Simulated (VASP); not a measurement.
# AlHSO5 (C2/c) in VASP: electric field gradients with r2SCAN

Aim: the electric field gradients of AlHSO5 with r2SCAN.

Program: VASP 6.6.1. These are calculated values, not measurements. Logs are shortened: lines on timing, memory, paths and dates and some standing lists are left out, and cuts for length are marked.

## (1) The cell of the first run

It takes space group C2/c (No. 15, monoclinic). Conventional cell: a = 7.157 Å, b = 7.255 Å, c = 7.075 Å, α = 90.00°, β = 119.00°, γ = 90.00°. Al (site symmetry -1) has 6 O at 1.87 to 1.96 Å and 2 H at 2.38 Å within 2.5 Å. H (site symmetry 2) has 1 O at 0.98 Å within 1.3 Å. S (site symmetry 2) has 4 O at 1.47 to 1.49 Å within 2.0 Å. O (site symmetry 1) has 1 S at 1.47 Å and 1 Al at 1.96 Å within 2.0 Å. O (site symmetry 1) has 1 S at 1.49 Å and 1 Al at 1.91 Å within 2.0 Å. O (site symmetry 2) has 1 H at 0.98 Å within 1.3 Å.

## (2) Electric field gradients, r2SCAN

File POSCAR:

```
AlHSO5
1.0
    3.5786148068     -3.6274520000      0.0000000000
    3.5786148068      3.6274520000      0.0000000000
   -3.4299736061      0.0000000000      6.1884323666
Al H S O
2 2 2 10
Direct
    0.5000000000      0.5000000000      0.0000000000
    0.5000000000      0.5000000000      0.5000000000
    0.7194000000      0.2806000000      0.2500000000
    0.2806000000      0.7194000000      0.7500000000
    0.1308770000      0.8691230000      0.2500000000
    0.8691230000      0.1308770000      0.7500000000
    0.1953430000      0.1792760000      0.3495440000
    0.8207240000      0.8046570000      0.1504560000
    0.8046570000      0.8207240000      0.6504560000
    0.1792760000      0.1953430000      0.8495440000
    0.2584980000      0.7605500000      0.0833570000
    0.2394500000      0.7415020000      0.4166430000
    0.7415020000      0.2394500000      0.9166430000
    0.7605500000      0.2584980000      0.5833570000
    0.5847830000      0.4152170000      0.2500000000
    0.4152170000      0.5847830000      0.7500000000
```

File INCAR.step1:

```
SYSTEM = AlHSO5
ALGO = Normal
EDIFF = 1E-4
ENCUT = 520
GGA = PE
ISMEAR = -1
LASPH = .True.
LCHARG = .False.
LREAL = Auto
LWAVE = .True.
NBANDS = 54
NELM = 100
PREC = Accurate
SIGMA = 0.02
```

File INCAR.step2:

```
SYSTEM = AlHSO5
ALGO = Normal
EDIFF = 1E-8
ENCUT = 520
ISIF = 2
ISMEAR = -1
ISTART = 1
LASPH = .True.
LCHARG = .False.
LEFG = .True.
LMIXTAU = .True.
LREAL = Auto
LWAVE = .False.
METAGGA = R2SCAN
NBANDS = 54
NELM = 100
PREC = Accurate
SIGMA = 0.02
```

File KPOINTS:

```
k-points
0
Gamma
  5 5 4
  0 0 0
```

Potentials or basis: VASP PAW PBE potentials, release 64 (Al, H, S, O).

Command:

```sh
$ cat potpaw_PBE.64/Al/POTCAR potpaw_PBE.64/H/POTCAR potpaw_PBE.64/S/POTCAR potpaw_PBE.64/O/POTCAR > POTCAR
$ cp INCAR.step1 INCAR
$ mpirun -np 1 vasp_std > vasp.out
$ cp INCAR.step2 INCAR
$ mpirun -np 1 vasp_std > vasp.out
```

OUTCAR:

```text
SYSTEM = AlHSO5
   EDIFF = 1E-8
   ENCUT = 520
   ISIF = 2
   ISMEAR = -1
   ISTART = 1
   LASPH = .True.
   LREAL = Auto
   METAGGA = R2SCAN
   NELM = 100
   PREC = Accurate

 ion  position               nearest neighbor table
   1  0.500  0.500  0.000-  15 1.87  16 1.87  11 1.91  13 1.91   8 1.96  10 1.96
   2  0.500  0.500  0.500-  15 1.87  16 1.87  12 1.91  14 1.91   7 1.96   9 1.96
   3  0.719  0.281  0.250-  15 0.98
   4  0.281  0.719  0.750-  16 0.98
   5  0.131  0.869  0.250-   7 1.47   8 1.47  11 1.49  12 1.49
   6  0.869  0.131  0.750-   9 1.47  10 1.47  13 1.49  14 1.49
   7  0.195  0.179  0.350-   5 1.47   2 1.96
   8  0.821  0.805  0.150-   5 1.47   1 1.96
   9  0.805  0.821  0.650-   6 1.47   2 1.96
  10  0.179  0.195  0.850-   6 1.47   1 1.96
  11  0.258  0.761  0.083-   5 1.49   1 1.91
  12  0.239  0.742  0.417-   5 1.49   2 1.91
  13  0.742  0.239  0.917-   6 1.49   1 1.91
  14  0.761  0.258  0.583-   6 1.49   2 1.91
  15  0.585  0.415  0.250-   3 0.98   2 1.87   1 1.87
  16  0.415  0.585  0.750-   4 0.98   2 1.87   1 1.87

  LATTYP: Found a base centered monoclinic cell.
 ALAT       =     7.1572296136
 B/A-ratio  =     1.0136469544
 C/A-ratio  =     0.9885681323
 COS(beta)  =    -0.4847738911

  Lattice vectors:

 A1 = (   3.5786148068,  -3.6274520000,   0.0000000000)
 A2 = (   3.5786148068,   3.6274520000,   0.0000000000)
 A3 = (  -3.4299736061,   0.0000000000,   6.1884323666)

Analysis of symmetry for initial positions (statically):
=====================================================================
 Subroutine PRICEL returns:
 Original cell was already a primitive cell.

 Routine SETGRP: Setting up the symmetry group for a
 base centered monoclinic supercell.

 Subroutine GETGRP returns: Found  4 space group operations
 (whereof  2 operations were pure point group operations)
 out of a pool of  4 trial point group operations.

The static configuration has the point symmetry S_2 .
 The point group associated with its full space group is C_2h.

Analysis of symmetry for dynamics (positions and initial velocities):
=====================================================================
 Subroutine PRICEL returns:
 Original cell was already a primitive cell.

 Routine SETGRP: Setting up the symmetry group for a
 base centered monoclinic supercell.

 Subroutine GETGRP returns: Found  4 space group operations
 (whereof  2 operations were pure point group operations)
 out of a pool of  4 trial point group operations.

The dynamic configuration has the point symmetry S_2 .
 The point group associated with its full space group is C_2h.

 Subroutine INISYM returns: Found  4 space group operations
 (whereof  2 operations are pure point group operations),
 and found     1 'primitive' translations

----------------------------------------------------------------------------------------

                                     Primitive cell

  volume of cell :     160.6672

  direct lattice vectors                    reciprocal lattice vectors
     3.578614807 -3.627452000  0.000000000     0.139718865 -0.137837799  0.077439971
     3.578614807  3.627452000  0.000000000     0.139718865  0.137837799  0.077439971
    -3.429973606  0.000000000  6.188432367     0.000000000  0.000000000  0.161591812

  length of vectors
     5.095575723  5.095575723  7.075409111     0.210991870  0.210991870  0.161591812

  position of ions in fractional coordinates (direct lattice)
     0.500000000  0.500000000  0.000000000
     0.500000000  0.500000000  0.500000000
     0.719400000  0.280600000  0.250000000
     0.280600000  0.719400000  0.750000000
     0.130877000  0.869123000  0.250000000
     0.869123000  0.130877000  0.750000000
[... 8 lines left out ...]
     0.584783000  0.415217000  0.250000000
     0.415217000  0.584783000  0.750000000

  ion indices of the primitive-cell ions
   primitive index   ion index
                 1           1
[... 92 lines left out ...]
   NFREE  =      0    steps in history (QN), initial steepest desc. (CG)
   ISIF   =      2    stress and relaxation
   ISYM   =      2    0-nonsym 1-usesym 2-fastsym
   POTIM  = 0.5000    time-step for ionic-motion
   TEBEG  =    0.0;   TEEND  =   0.0 temperature during run
   PSTRESS=    0.0 pullay stress
   NELECT =      80.0000    total number of electrons
   NUPDOWN=      -1.0000    fix difference up-down
   EMIN   =  10.00;   EMAX   =-10.00  energy-range for DOS
   EFERMI =   0.00;   METHOD = LEGACY
   ISMEAR =    -1;   SIGMA  =   0.02  broadening in eV -4-tet -1-fermi 0-gaus
   EFERMI_NEDOS =   21; number of points for ismear=-14 and -15
   IALGO  =     38    algorithm
   IMIX   =      4    mixing-type and parameters
     AMIX     =   0.40;   BMIX     =  1.00
     AMIX_MAG =   1.60;   BMIX_MAG =  1.00
  volume/ion in A,a.u.               =      10.04        67.76
  Fermi-wavevector in a.u.,A,eV,Ry     =   1.297565  2.452042 22.907782  1.683675
  Thomas-Fermi vector in A             =   2.428949
   LORBIT       =      0    0 simple, 1 ext, 2 COOP (PROOUT), +10 PAW based schemes
   METAGGA = R2SCAN    functional components
   LHFCALC =     F    Hartree Fock is set to
   AEXX    =    0.0000 exact exchange contribution
   IVDW    =     0    specifies the selected vdW correction
   LEPSILON=     F    determine dielectric tensor
   LRPA    =     F    only Hartree local field effects (RPA)
 non-spin polarized calculation
  energy-cutoff  :      520.00
  volume of cell :      160.67
 maximum number of plane-waves:      4347
 NGX is ok and might be reduce to    40
   NGX = 19   NGY = 19   NGZ = 27

 number of electron      79.9999991 magnetization

 Free energy of the ion-electron system (eV)
  ---------------------------------------------------
  ext. energy  EPLUGINS =         0.00000000
  ---------------------------------------------------
  free energy    TOTEN  =      -128.37945753 eV

  energy without entropy =     -128.37945753  energy(sigma->0) =     -128.37945753

 E-fermi :   2.1711     XC(G=0): -10.4959

 val. band max:        1.6381945227   @ k =   0.4000  -0.0000   0.2500
 cond. band min:       8.1059265459   @ k =   0.0000   0.0000   0.0000
 fundamental gap:      6.4677320233
 Fermi energy:         2.1711209367

 k-point     1 :       0.0000    0.0000    0.0000
  band No.  band energies     occupation
      1     -22.8782      2.00000
      2     -22.6644      2.00000
      3     -18.7307      2.00000
      4     -18.6881      2.00000
      5     -18.5486      2.00000
      6     -18.5034      2.00000
[... 1309 lines left out ...]
     51      13.4420      0.00000
     52      13.7957      0.00000

 [... further k-points ...]

 [bands above 52 left out]

------------------------ aborting loop because EDIFF is reached ----------------------------------------

  FORCE on cell =-STRESS in cart. coord.  units (eV):
  Direction    XX          YY          ZZ          XY          YZ          ZX
  --------------------------------------------------------------------------------------
  -------------------------------------------------------------------------------------
  Total       -5.8986326     -7.3138167     -5.9795123      0.0000000      0.0000000      0.0975234
  in kB      -58.8213052    -72.9335542    -59.6278396      0.0000000      0.0000000      0.9725059
  external PRESSURE =     -63.7942330 kB  Pullay stress =       0.0000000 kB

 VOLUME and BASIS-vectors are now :
 -----------------------------------------------------------------------------
  energy-cutoff  :      520.00
  volume of cell :      160.67
      direct lattice vectors                 reciprocal lattice vectors
     3.578614807 -3.627452000  0.000000000     0.139718865 -0.137837799  0.077439971
     3.578614807  3.627452000  0.000000000     0.139718865  0.137837799  0.077439971
    -3.429973606  0.000000000  6.188432367     0.000000000  0.000000000  0.161591812

 POSITION                                       TOTAL-FORCE (eV/Angst)
 -----------------------------------------------------------------------------------
      3.57861      0.00000      0.00000         0.000000      0.000000      0.000000
      1.86363      0.00000      3.09422         0.000000      0.000000      0.000000
      2.72112     -1.59173      1.54711         0.000000      0.326460      0.000000
      1.00613      1.59173      4.64132         0.000000     -0.326460      0.000000
      2.72112      2.67795      1.54711         0.000000      0.203030      0.000000
      1.00613     -2.67795      4.64132         0.000000     -0.203030      0.000000
[... 8 lines left out ...]
      2.72112     -0.61509      1.54711         0.000000     -0.194987      0.000000
      1.00613      0.61509      4.64132         0.000000      0.194987      0.000000
 -----------------------------------------------------------------------------------
    total drift:                               -0.000000     -0.000000      0.000000

  FREE ENERGIE OF THE ION-ELECTRON SYSTEM (eV)
  ---------------------------------------------------
  free  energy   TOTEN  =      -128.3794575311 eV

  energy  without entropy=     -128.3794575311  energy(sigma->0) =     -128.37945753

 Electric field gradients (V/A^2)
---------------------------------------------------------------------
 ion       V_xx      V_yy      V_zz      V_xy      V_xz      V_yz
---------------------------------------------------------------------
   1      10.140     5.007   -15.146    -3.442    20.126    11.678
   2      10.140     5.007   -15.146     3.442    20.126   -11.678
   3     -20.613    38.934   -18.321     0.000    -1.962    -0.000
   4     -20.613    38.934   -18.321     0.000    -1.962    -0.000
   5      -7.590    -1.134     8.724    -0.000   -12.894     0.000
   6      -7.590    -1.134     8.724    -0.000   -12.894     0.000
[... 8 lines left out ...]
  15     -94.547   119.038   -24.491     0.000   -53.161    -0.000
  16     -94.547   119.038   -24.491     0.000   -53.161     0.000
---------------------------------------------------------------------

 Electric field gradients after diagonalization (V/A^2)
 (convention: |V_zz| > |V_xx| > |V_yy|)
----------------------------------------------------------------------
 ion       V_xx      V_yy      V_zz     asymmetry (V_yy - V_xx)/ V_zz
----------------------------------------------------------------------
   1      21.768     8.521   -30.289       0.437
   2      21.768     8.521   -30.289       0.437
   3     -21.740   -17.195    38.934       0.117
   4     -21.740   -17.195    38.934       0.117
   5     -14.691    -1.134    15.825       0.857
   6     -14.691    -1.134    15.825       0.857
[... 8 lines left out ...]
  15     119.038     4.144  -123.182       0.933
  16     119.038     4.144  -123.182       0.933
----------------------------------------------------------------------

           NMR quadrupolar parameters

 Cq : quadrupolar parameter    Cq=e*Q*V_zz/h
 eta: asymmetry parameters     (V_yy - V_xx)/ V_zz
 Q  : nuclear electric quadrupole moment in mb (millibarn)
----------------------------------------------------------------------
 ion       Cq(MHz)       eta       Q (mb)
----------------------------------------------------------------------
   1      -0.073       0.437       1.000
   2      -0.073       0.437       1.000
   3       0.094       0.117       1.000
   4       0.094       0.117       1.000
   5       0.038       0.857       1.000
   6       0.038       0.857       1.000
[... 8 lines left out ...]
  15      -0.298       0.933       1.000
  16      -0.298       0.933       1.000
----------------------------------------------------------------------
```

Wall time 14 min (1 thread of Intel Xeon Platinum 8488C (Sapphire Rapids), shared host); peak memory 0.4 GiB.

Results:

| Quantity | Value |
| --- | --- |
| Free energy | -128.3795 eV |
| Pressure | -6.4 GPa |
| Largest force | 0.535 eV/Å |
| Band gap on the k mesh | 6.47 eV (least direct gap 6.58 eV) |
| Largest electric field gradient by atom | Al -30.3; H +38.9; S +15.8; O +151.6, +149.0, -123.2 (each value once) V/Å² |

Forces on the atoms (eV/Å):
```
Al   0.000  0.000  0.000
Al   0.000  0.000  0.000
H    0.000  0.326  0.000
H    0.000 -0.326  0.000
S    0.000  0.203  0.000
S    0.000 -0.203  0.000
O   -0.324 -0.388 -0.173
O    0.324 -0.388  0.173
O    0.324  0.388  0.173
O   -0.324  0.388 -0.173
O   -0.218  0.185  0.369
O    0.218  0.185 -0.369
O    0.218 -0.185 -0.369
O   -0.218 -0.185  0.369
O    0.000 -0.195  0.000
O    0.000  0.195  0.000
```

Stress tensor (GPa, compression positive):
```
-5.88  0.00  0.10
 0.00 -7.29  0.00
 0.10  0.00 -5.96
```

Levels at points of the mesh, in eV from the valence-band top:
```tsv
k point	band 38	band 39	band 40	band 41	band 42	band 43
(0.00, 0.00, 0.00)	-0.56	-0.31	-0.11	6.47	8.31	8.52
(0.00, 0.00, 0.50)	-0.41	-0.18	-0.18	7.91	7.91	8.74
```

Electric field gradients, principal values (V/Å²):
| atom | least | middle | greatest (by size) |
| --- | --- | --- | --- |
| 1 Al | 8.521 | 21.768 | -30.289 |
| 2 Al | 8.521 | 21.768 | -30.289 |
| 3 H | -17.195 | -21.740 | 38.934 |
| 4 H | -17.195 | -21.740 | 38.934 |
| 5 S | -1.134 | -14.691 | 15.825 |
| 6 S | -1.134 | -14.691 | 15.825 |
| 7 O | -68.319 | -83.273 | 151.591 |
| 8 O | -68.319 | -83.273 | 151.591 |
| 9 O | -68.319 | -83.273 | 151.591 |
| 10 O | -68.319 | -83.273 | 151.591 |
| 11 O | -68.751 | -80.293 | 149.045 |
| 12 O | -68.751 | -80.293 | 149.045 |
| 13 O | -68.751 | -80.293 | 149.045 |
| 14 O | -68.751 | -80.293 | 149.045 |
| 15 O | 4.144 | 119.038 | -123.182 |
| 16 O | 4.144 | 119.038 | -123.182 |

Caveat: the cell stands under tension; without QUAD_EFG the Cq values of the log hold for a quadrupole moment of 1 mb, not for the nuclei; the PAW data sets were made with another functional, which shifts forces and pressure a little.
